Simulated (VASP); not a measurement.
# SrCd4Pt2 (P4_2/mnm) in VASP: further runs, part 4 of 4

VASP 6.6.1. Earlier steps stand in the parts before.

**7. Relaxation of cell and atoms, r2SCAN**

This run uses another cell than the first one, of 21.71 Å³/atom.

The input, POSCAR:

```
SrCd4Pt2
1.0
    8.2350000000      0.0000000000      0.0000000000
    0.0000000000      8.2350000000      0.0000000000
    0.0000000000      0.0000000000      4.4817000000
Sr Cd Pt
2 8 4
Direct
    0.0000000000      0.0000000000      0.0000000000
    0.5000000000      0.5000000000      0.5000000000
    0.8439700000      0.4072400000      0.0000000000
    0.0927600000      0.3439700000      0.5000000000
    0.1560300000      0.5927600000      0.0000000000
    0.9072400000      0.6560300000      0.5000000000
    0.3439700000      0.0927600000      0.5000000000
    0.5927600000      0.1560300000      0.0000000000
    0.6560300000      0.9072400000      0.5000000000
    0.4072400000      0.8439700000      0.0000000000
    0.2793700000      0.2793700000      0.0000000000
    0.2206300000      0.7793700000      0.5000000000
    0.7206300000      0.7206300000      0.0000000000
    0.7793700000      0.2206300000      0.5000000000
```

The input, INCAR.step1:

```
SYSTEM = SrCd4Pt2
  PREC = Accurate
  ENCUT = 600
  ISMEAR = -1
  SIGMA = 0.1
  LREAL = .FALSE.
  LASPH = .TRUE.
  NELM = 100
  GGA = PE
  ALGO = Normal
  EDIFF = 1E-4
  LWAVE = .TRUE.
  LCHARG = .FALSE.
  LUSENCCL = .FALSE.
```

The input, INCAR.step2:

```
SYSTEM = SrCd4Pt2
  PREC = Accurate
  ENCUT = 600
  EDIFF = 1E-6
  ISMEAR = -1
  SIGMA = 0.1
  LREAL = .FALSE.
  LASPH = .TRUE.
  NELM = 100
  ALGO = Normal
  ISIF = 3
  LWAVE = .FALSE.
  LCHARG = .FALSE.
  METAGGA = R2SCAN
  LMIXTAU = .TRUE.
  IBRION = 2
  NSW = 80
  EDIFFG = -0.01
  ISTART = 1
  LUSENCCL = .FALSE.
```

The input, KPOINTS:

```
regular mesh
0
G
  4 4 7
  0 0 0
```

Launch:

```bash
cat potpaw_PBE.64/Sr_sv/POTCAR potpaw_PBE.64/Cd/POTCAR potpaw_PBE.64/Pt/POTCAR > POTCAR
cp INCAR.step1 INCAR
mpirun -np 1 vasp_std > vasp.out
cp INCAR.step2 INCAR
mpirun -np 1 vasp_std > vasp.out
```

Wall time 40 min (1 × NVIDIA H100 80GB with 1 thread of AMD EPYC 7R13 (Zen 3), shared host); peak memory 1.9 GiB.

It converged, with:

```
Free energy                           : -404.4175 eV
Relaxed volume                        : 22.08 Å³/atom
Relaxed cell                          : a = 8.306 Å, b = 8.306 Å, c = 4.481 Å, α = 90.00°, β = 90.00°, γ = 90.00°
Space group after relaxing (to 0.1 Å) : P4_2/mnm (No. 136)
Energy gained by relaxing             : 2.0 meV/atom
Ionic steps                           : 12
Pressure after relaxing               : 0.0 GPa
Largest force after relaxing          : 0.010 eV/Å
Band gap on the k mesh                : zero (bands 78 and 79 overlap by 1.52 eV)
```

Forces on the atoms (eV/Å):
```
Sr   0.000  0.000  0.000
Sr   0.000  0.000  0.000
Cd  -0.001 -0.010  0.000
Cd   0.010 -0.001  0.000
Cd   0.001  0.010  0.000
Cd  -0.010  0.001  0.000
Cd  -0.001  0.010  0.000
Cd   0.010  0.001  0.000
Cd   0.001 -0.010  0.000
Cd  -0.010 -0.001  0.000
Pt   0.003  0.003  0.000
Pt  -0.003  0.003  0.000
Pt  -0.003 -0.003  0.000
Pt   0.003 -0.003  0.000
```

Step by step:
```csv
step,energy change (eV),largest force (eV/Å),pressure (GPa),volume (Å³)
1,0.0000,0.0847,1.37,303.93
2,-0.0102,0.0646,-0.97,312.17
3,-0.0208,0.0586,-0.02,308.68
4,-0.0221,0.0497,-0.01,308.70
5,-0.0246,0.0279,0.00,308.74
6,-0.0251,0.0317,0.05,308.83
7,-0.0256,0.0109,0.03,308.79
8,-0.0269,0.0138,-0.03,309.17
9,-0.0272,0.0173,-0.08,309.42
10,-0.0272,0.0138,0.16,308.59
11,-0.0274,0.0144,0.04,309.00
12,-0.0275,0.0097,0.00,309.12
```

Final structure:
```
Sr Cd Pt
1.0
     8.30574    0.00000    0.00000
     0.00000    8.30574    0.00000
     0.00000    0.00000    4.48092
Sr Cd Pt
2 8 4
Direct
  0.00000 0.00000 0.00000
  0.50000 0.50000 0.50000
  0.84217 0.40833 0.00000
  0.09167 0.34217 0.50000
  0.15783 0.59167 0.00000
  0.90833 0.65783 0.50000
  0.34217 0.09167 0.50000
  0.59167 0.15783 0.00000
  0.65783 0.90833 0.50000
  0.40833 0.84217 0.00000
  0.28198 0.28198 0.00000
  0.21802 0.78198 0.50000
  0.71802 0.71802 0.00000
  0.78198 0.21802 0.50000
```

Levels at points of the mesh, in eV from the Fermi level:
```
           k point  band 73  band 74  band 75  band 76  band 77  band 78  band 79  band 80  band 81  band 82
(0.00, 0.00, 0.00)    -2.20    -1.87    -1.87    -1.70     0.01     0.24     1.81     2.05     2.05     2.30
(0.50, 0.00, 0.00)    -2.18    -2.18    -0.29    -0.29     0.63     0.63     1.08     1.08     1.69     1.69
(0.50, 0.50, 0.00)    -1.17    -1.17    -0.92    -0.92     0.27     0.27     0.75     0.75     1.36     1.36
```

Caveat: the PAW data sets were made with another functional, which shifts forces and pressure a little; spin-orbit coupling is left out, which moves the levels of the heavy elements.

**8. Summary**

| task | cell | k mesh | cutoff (eV) | gap on the mesh (eV) | pressure (GPa) | largest force (eV/Å) |
| --- | --- | --- | --- | --- | --- | --- |
| single point | a = 8.169, b = 8.169, c = 4.417 Å, 14 atoms, atomic positions A | 4 × 4 × 8 | 520 | none | 4.5 | 0.02 |
| single point | a = 8.281, b = 8.281, c = 4.477 Å, 14 atoms, atomic positions B | 4 × 4 × 8 | 520 | none | 0.7 | 0.02 |
| single point | a = 8.335, b = 8.335, c = 4.507 Å, 14 atoms, atomic positions C | 4 × 4 × 8 | 520 | none | -0.9 | 0.01 |
| single point | a = 8.390, b = 8.390, c = 4.536 Å, 14 atoms, atomic positions D | 4 × 4 × 8 | 520 | none | -2.3 | 0.01 |
| single point | a = 8.443, b = 8.443, c = 4.565 Å, 14 atoms, atomic positions E | 4 × 4 × 8 | 520 | none | -3.6 | 0.01 |
| relaxation of cell and atoms | relaxed from a = 8.235, b = 8.235, c = 4.482 Å, 14 atoms, atomic positions F | 4 × 4 × 7 | 600 | none | 0.0 | 0.01 |

Alike in all rows: level r2SCAN; potentials or basis VASP PAW PBE potentials, release 64 (Sr_sv, Cd, Pt); no spin polarisation; smearing fermi-dirac 0.1 eV.

Caveats: the PAW data sets were made with another functional, which shifts forces and pressure a little; spin-orbit coupling is left out, which moves the levels of the heavy elements; the cell stands under pressure (at least some runs); the cell stands under tension (at least some runs).

Total energies depend on the potentials used, so only differences within one code and one set of settings carry meaning.
